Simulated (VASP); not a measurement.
# MnAlGe (P4/nmm) in VASP: single point with r2SCAN

Aim: the single point of MnAlGe with r2SCAN.

All numbers are computed with VASP 6.6.1; they aren't measurements. Logs are shortened: lines on timing, memory, paths and dates and some standing lists are left out, and cuts for length are marked.

**1. The cell of the first run**

Symmetry: P4/nmm, No. 129, tetragonal system. The conventional cell has a = 3.854 Å, b = 3.854 Å, c = 5.976 Å, α = 90.00°, β = 90.00°, γ = 90.00°. Mn (site symmetry -4m2) has 4 Ge at 2.55 Å and 4 Al at 2.63 Å and 4 Mn at 2.73 Å within 3.4 Å. Al (site symmetry 4mm) has 5 Ge at 2.52 to 2.73 Å and 4 Mn at 2.63 Å within 3.3 Å. Ge (site symmetry 4mm) has 5 Al at 2.52 to 2.73 Å and 4 Mn at 2.55 Å within 3.3 Å.

**2. Single point, r2SCAN, collinear spin, ferromagnetic start**

Contents of POSCAR:

```
MnAlGe
1.0
    3.8537683256      0.0000000000      0.0000000000
    0.0000000000      3.8537683256      0.0000000000
    0.0000000000      0.0000000000      5.9757116149
Mn Al Ge
2 2 2
Direct
    0.0000000000      0.0000000000      0.0000000000
    0.5000000000      0.5000000000      0.0000000000
    0.5000000000      0.0000000000      0.7015712888
    0.0000000000      0.5000000000      0.2984287112
    0.5000000000      0.0000000000      0.2806357119
    0.0000000000      0.5000000000      0.7193642881
```

Contents of INCAR.step1:

```
ALGO     = Normal         # electronic algorithm
EDIFF    = 1E-4           # SCF threshold, eV
ENCUT    = 520            # plane-wave cutoff, eV
GGA      = PE             # functional
ISMEAR   = 0              # smearing method
ISPIN    = 2              # spin polarisation
LASPH    = T              # aspherical terms in the spheres
LCHARG   = F              # write CHGCAR
LMAXMIX  = 4              # l up to which the mixer works
LREAL    = F              # projectors in reciprocal space
LWAVE    = T              # write WAVECAR
MAGMOM   = 2.68 2.68 0 0 0 0 # initial moments
NBANDS   = 43             # bands
NELM     = 150            # most SCF steps
PREC     = Accurate       # precision mode
SIGMA    = 0.1            # smearing width, eV
```

Contents of INCAR.step2:

```
ALGO     = Normal         # electronic algorithm
EDIFF    = 1E-6           # SCF threshold, eV
ENCUT    = 520            # plane-wave cutoff, eV
ISIF     = 2              # what is computed and relaxed
ISMEAR   = 0              # smearing method
ISPIN    = 2              # spin polarisation
ISTART   = 1            
LASPH    = T              # aspherical terms in the spheres
LCHARG   = T              # write CHGCAR
LELF     = T              # ELF
LMAXMIX  = 4              # l up to which the mixer works
LMIXTAU  = T            
LORBIT   = 11             # projections on sites
LREAL    = F              # projectors in reciprocal space
LVHAR    = T            
LWAVE    = F              # write WAVECAR
MAGMOM   = 2.68 2.68 0 0 0 0 # initial moments
METAGGA  = R2SCAN         # meta-GGA
NBANDS   = 43             # bands
NELM     = 150            # most SCF steps
PREC     = Accurate       # precision mode
SIGMA    = 0.1            # smearing width, eV
```

Contents of KPOINTS:

```
k-points
0
Gamma
  4 4 4
```

Potentials or basis: VASP PAW PBE potentials, release 64 (Mn_pv, Al, Ge_d).

Launch:

```sh
cat potpaw_PBE.64/Mn_pv/POTCAR potpaw_PBE.64/Al/POTCAR potpaw_PBE.64/Ge_d/POTCAR > POTCAR
cp INCAR.step1 INCAR
mpirun -np 1 vasp_std > vasp.out
cp INCAR.step2 INCAR
mpirun -np 1 vasp_std > vasp.out
```

OUTCAR:

```text
EDIFF = 1E-6
   ENCUT = 520
   ISIF = 2
   ISMEAR = 0
   ISPIN = 2
   ISTART = 1
   LASPH = T
   LORBIT = 11
   LREAL = F
   METAGGA = R2SCAN
   NELM = 150
   PREC = Accurate

 ion  position               nearest neighbor table
   1  0.000  0.000  0.000-   5 2.55   6 2.55   6 2.55   5 2.55   4 2.63   3 2.63   3 2.63   4 2.63
                             2 2.73   2 2.73   2 2.73   2 2.73
   2  0.500  0.500  0.000-   5 2.55   6 2.55   5 2.55   6 2.55   3 2.63   3 2.63   4 2.63   4 2.63
                             1 2.73   1 2.73   1 2.73   1 2.73
   3  0.500  0.000  0.702-   5 2.52   2 2.63   1 2.63   2 2.63   1 2.63   6 2.73   6 2.73   6 2.73
                             6 2.73
   4  0.000  0.500  0.298-   6 2.52   2 2.63   1 2.63   1 2.63   2 2.63   5 2.73   5 2.73   5 2.73
                             5 2.73
   5  0.500  0.000  0.281-   3 2.52   2 2.55   1 2.55   2 2.55   1 2.55   4 2.73   4 2.73   4 2.73
                             4 2.73
   6  0.000  0.500  0.719-   4 2.52   2 2.55   1 2.55   1 2.55   2 2.55   3 2.73   3 2.73   3 2.73
                             3 2.73

  LATTYP: Found a simple tetragonal cell.
 ALAT       =     3.8537683256
 C/A-ratio  =     1.5506151668

  Lattice vectors:

 A1 = (   3.8537683256,   0.0000000000,   0.0000000000)
 A2 = (   0.0000000000,   3.8537683256,   0.0000000000)
 A3 = (   0.0000000000,   0.0000000000,   5.9757116149)

Analysis of symmetry for initial positions (statically):
=====================================================================
 Subroutine PRICEL returns:
 Original cell was already a primitive cell.

 Routine SETGRP: Setting up the symmetry group for a
 simple tetragonal supercell.

 Subroutine GETGRP returns: Found 16 space group operations
 (whereof  8 operations were pure point group operations)
 out of a pool of 16 trial point group operations.

The static configuration has the point symmetry D_2d.
 The point group associated with its full space group is D_4h.

Analysis of symmetry for dynamics (positions and initial velocities):
=====================================================================
 Subroutine PRICEL returns:
 Original cell was already a primitive cell.

 Routine SETGRP: Setting up the symmetry group for a
 simple tetragonal supercell.

 Subroutine GETGRP returns: Found 16 space group operations
 (whereof  8 operations were pure point group operations)
 out of a pool of 16 trial point group operations.

The dynamic configuration has the point symmetry D_2d.
 The point group associated with its full space group is D_4h.

Analysis of structural, dynamic, and magnetic symmetry:
=====================================================================
 Subroutine PRICEL returns:
 Original cell was already a primitive cell.

 Routine SETGRP: Setting up the symmetry group for a
 simple tetragonal supercell.

 Subroutine GETGRP returns: Found 16 space group operations
 (whereof  8 operations were pure point group operations)
 out of a pool of 16 trial point group operations.

The overall configuration has the point symmetry D_2d.
 The point group associated with its full space group is D_4h.

 Subroutine INISYM returns: Found 16 space group operations
 (whereof  8 operations are pure point group operations),
 and found     1 'primitive' translations

----------------------------------------------------------------------------------------

                                     Primitive cell

  volume of cell :      88.7485

  direct lattice vectors                    reciprocal lattice vectors
     3.853768326  0.000000000  0.000000000     0.259486278  0.000000000  0.000000000
     0.000000000  3.853768326  0.000000000     0.000000000  0.259486278  0.000000000
     0.000000000  0.000000000  5.975711615     0.000000000  0.000000000  0.167344086

  length of vectors
     3.853768326  3.853768326  5.975711615     0.259486278  0.259486278  0.167344086

  position of ions in fractional coordinates (direct lattice)
     0.000000000  0.000000000  0.000000000
     0.500000000  0.500000000  0.000000000
     0.500000000  0.000000000  0.701571289
     0.000000000  0.500000000  0.298428711
     0.500000000  0.000000000  0.280635712
     0.000000000  0.500000000  0.719364288

  ion indices of the primitive-cell ions
   primitive index   ion index
                 1           1
                 2           2
                 3           3
                 4           4
                 5           5
                 6           6

----------------------------------------------------------------------------------------

[... 23 lines left out ...]

 Following reciprocal coordinates:
            Coordinates               Weight
  0.000000  0.000000  0.000000      1.000000
  0.250000  0.000000  0.000000      4.000000
  0.500000  0.000000  0.000000      2.000000
  0.250000  0.250000  0.000000      4.000000
  0.500000  0.250000  0.000000      4.000000
  0.500000  0.500000  0.000000      1.000000
[... 10 lines left out ...]
  0.500000  0.250000  0.500000      4.000000
  0.500000  0.500000  0.500000      1.000000
   k-points           NKPTS =     18   k-points in BZ     NKDIM =     18   number of bands    NBANDS=     43
   number of dos      NEDOS =    301   number of ions     NIONS =      6
   total plane-waves  NPLWV =  43200
   dimension x,y,z NGX =    30 NGY =   30 NGZ =   48
   dimension x,y,z NGXF=    60 NGYF=   60 NGZF=   96
   ions per type =               2   2   2
   NGX,Y,Z   is equivalent  to a cutoff of  12.94, 12.94, 13.35 a.u.
   NGXF,Y,Z  is equivalent  to a cutoff of  25.88, 25.88, 26.71 a.u.
 SYSTEM =  unknown system
   PREC   = accura    normal or accurate (medium, high low for compatibility)
   ISTART =      1    job   : 0-new  1-cont  2-samecut
   ICHARG =      0    charge: 1-file 2-atom 10-const
   ISPIN  =      2    spin polarized calculation?
   LNONCOLLINEAR =      F non collinear calculations
   LSORBIT =      F    spin-orbit coupling
   LASPH  =      T    aspherical Exc in radial PAW
   ENCUT  =  520.0 eV  38.22 Ry    6.18 a.u.   7.17  7.17 11.11*2*pi/ulx,y,z
   NELM   =    150;   NELMIN=  2; NELMDL=  0     # of ELM steps
   EDIFF  = 0.1E-05   stopping-criterion for ELM
   LREAL  =      F    real-space projection
   EDIFFG = 0.1E-04   stopping-criterion for IOM
   NSW    =      0    number of steps for IOM
   IBRION =     -1    ionic relax: 0-MD 1-quasi-New 2-CG
   NFREE  =      0    steps in history (QN), initial steepest desc. (CG)
   ISIF   =      2    stress and relaxation
   ISYM   =      2    0-nonsym 1-usesym 2-fastsym
   POTIM  = 0.5000    time-step for ionic-motion
   TEBEG  =    0.0;   TEEND  =   0.0 temperature during run
   PSTRESS=    0.0 pullay stress
   NELECT =      60.0000    total number of electrons
   NUPDOWN=      -1.0000    fix difference up-down
   EMIN   =  10.00;   EMAX   =-10.00  energy-range for DOS
   EFERMI =   0.00;   METHOD = LEGACY
   ISMEAR =     0;   SIGMA  =   0.10  broadening in eV -4-tet -1-fermi 0-gaus
   EFERMI_NEDOS =   21; number of points for ismear=-14 and -15
   IALGO  =     38    algorithm
   IMIX   =      4    mixing-type and parameters
     AMIX     =   0.40;   BMIX     =  1.00
     AMIX_MAG =   1.60;   BMIX_MAG =  1.00
  volume/ion in A,a.u.               =      14.79        99.82
  Fermi-wavevector in a.u.,A,eV,Ry     =   1.436829  2.715212 28.088908  2.064476
  Thomas-Fermi vector in A             =   2.555974
   LORBIT       =     11    0 simple, 1 ext, 2 COOP (PROOUT), +10 PAW based schemes
   METAGGA = R2SCAN    functional components
   LHFCALC =     F    Hartree Fock is set to
   AEXX    =    0.0000 exact exchange contribution
   IVDW    =     0    specifies the selected vdW correction
   LEPSILON=     F    determine dielectric tensor
   LRPA    =     F    only Hartree local field effects (RPA)
 spin polarized calculation
 Gauss-broadening in eV      SIGMA  =   0.10
  energy-cutoff  :      520.00
  volume of cell :       88.75
 maximum number of plane-waves:      2424
 NGX is ok and might be reduce to    30
   NGX = 15   NGY = 15   NGZ = 23

 number of electron      60.0000013 magnetization       4.5127922

 Free energy of the ion-electron system (eV)
  ---------------------------------------------------
  ext. energy  EPLUGINS =         0.00000000
  ---------------------------------------------------
  free energy    TOTEN  =       -72.02525602 eV

  energy without entropy =      -72.01188792  energy(sigma->0) =      -72.01857197

 E-fermi :   8.6420     XC(G=0): -12.6520

 val. band max:        8.6207100666   @ k =   0.5000   0.5000   0.2500
 cond. band min:       8.7120426361   @ k =   0.0000   0.0000   0.5000
 fundamental gap:      0.0913325695
 Fermi energy:         8.6419762241

 spin component 1

 k-point     1 :       0.0000    0.0000    0.0000
  band No.  band energies     occupation
      1     -42.8113      1.00000
      2     -42.8041      1.00000
      3     -42.8041      1.00000
      4     -42.7765      1.00000
      5     -42.6618      1.00000
      6     -42.6618      1.00000
[... 799 lines left out ...]
     41      15.2089      0.00000
     42      15.2089      0.00000
 Fermi energy:         8.6419762241

 spin component 2

 k-point     1 :       0.0000    0.0000    0.0000
  band No.  band energies     occupation
      1     -39.3762      1.00000
      2     -39.3762      1.00000
      3     -39.3254      1.00000
      4     -39.2824      1.00000
      5     -39.2021      1.00000
      6     -39.2021      1.00000
[... 799 lines left out ...]
     41      16.0846      0.00000
     42      16.0846      0.00000
 [bands above 42 left out]

------------------------ aborting loop because EDIFF is reached ----------------------------------------

  FORCE on cell =-STRESS in cart. coord.  units (eV):
  Direction    XX          YY          ZZ          XY          YZ          ZX
  --------------------------------------------------------------------------------------
  -------------------------------------------------------------------------------------
  Total       -0.0369257     -0.0369257     -0.1361994      0.0000000      0.0000000      0.0000000
  in kB       -0.6666203     -0.6666203     -2.4588090      0.0000000      0.0000000      0.0000000
  external PRESSURE =      -1.2640165 kB  Pullay stress =       0.0000000 kB

 VOLUME and BASIS-vectors are now :
 -----------------------------------------------------------------------------
  energy-cutoff  :      520.00
  volume of cell :       88.75
      direct lattice vectors                 reciprocal lattice vectors
     3.853768326  0.000000000  0.000000000     0.259486278  0.000000000  0.000000000
     0.000000000  3.853768326  0.000000000     0.000000000  0.259486278  0.000000000
     0.000000000  0.000000000  5.975711615     0.000000000  0.000000000  0.167344086

 POSITION                                       TOTAL-FORCE (eV/Angst)
 -----------------------------------------------------------------------------------
      0.00000      0.00000      0.00000        -0.000000     -0.000000      0.000000
      1.92688      1.92688      0.00000        -0.000000      0.000000      0.000000
      1.92688      0.00000      4.19239        -0.000000      0.000000      0.004775
      0.00000      1.92688      1.78332        -0.000000     -0.000000     -0.004775
      1.92688      0.00000      1.67700         0.000000      0.000000      0.003790
      0.00000      1.92688      4.29871        -0.000000      0.000000     -0.003790
 -----------------------------------------------------------------------------------
    total drift:                                0.000000      0.000000      0.000000

  FREE ENERGIE OF THE ION-ELECTRON SYSTEM (eV)
  ---------------------------------------------------
  free  energy   TOTEN  =       -72.0252560179 eV

  energy  without entropy=      -72.0118879188  energy(sigma->0) =      -72.01857197

 total charge

# of ion       s       p       d       tot
------------------------------------------
    1        0.328   6.314   5.171  11.813
    2        0.328   6.314   5.171  11.813
    3        0.409   0.381   0.000   0.790
    4        0.409   0.381   0.000   0.790
    5        1.093   1.355  10.055  12.503
    6        1.093   1.355  10.055  12.503
--------------------------------------------------
tot          3.660  16.100  30.452  50.212

 magnetization (x)

# of ion       s       p       d       tot
------------------------------------------
    1        0.011   0.021   2.439   2.472
    2        0.011   0.021   2.439   2.472
    3       -0.022  -0.026   0.000  -0.048
    4       -0.022  -0.026   0.000  -0.048
    5       -0.005  -0.106   0.001  -0.110
    6       -0.005  -0.106   0.001  -0.110
--------------------------------------------------
tot         -0.032  -0.221   4.880   4.627
```

It took 8.5 min on 1 thread of Intel Xeon Platinum 8259CL at 2.50GHz (Skylake/Cascade Lake), shared host; peak memory 0.31 GiB.

What came out:

| Quantity | Value |
| --- | --- |
| Free energy | -72.0253 eV |
| Pressure | -0.1 GPa |
| Largest force | 0.005 eV/Å |
| Net moment | 4.51 μB per cell |
| Site moments | Mn +2.47; Al -0.05; Ge -0.11 μB |
| Valence electrons inside the program's atomic spheres | Mn 11.81; Al 0.79; Ge 12.50 |

Forces on the atoms (eV/Å):
```
Mn   0.000  0.000  0.000
Mn   0.000  0.000  0.000
Al   0.000  0.000  0.005
Al   0.000  0.000 -0.005
Ge   0.000  0.000  0.004
Ge   0.000  0.000 -0.004
```

Caveat: the k points lie up to 0.41 Å⁻¹ apart; the PAW data sets were made with another functional, which shifts forces and pressure a little.
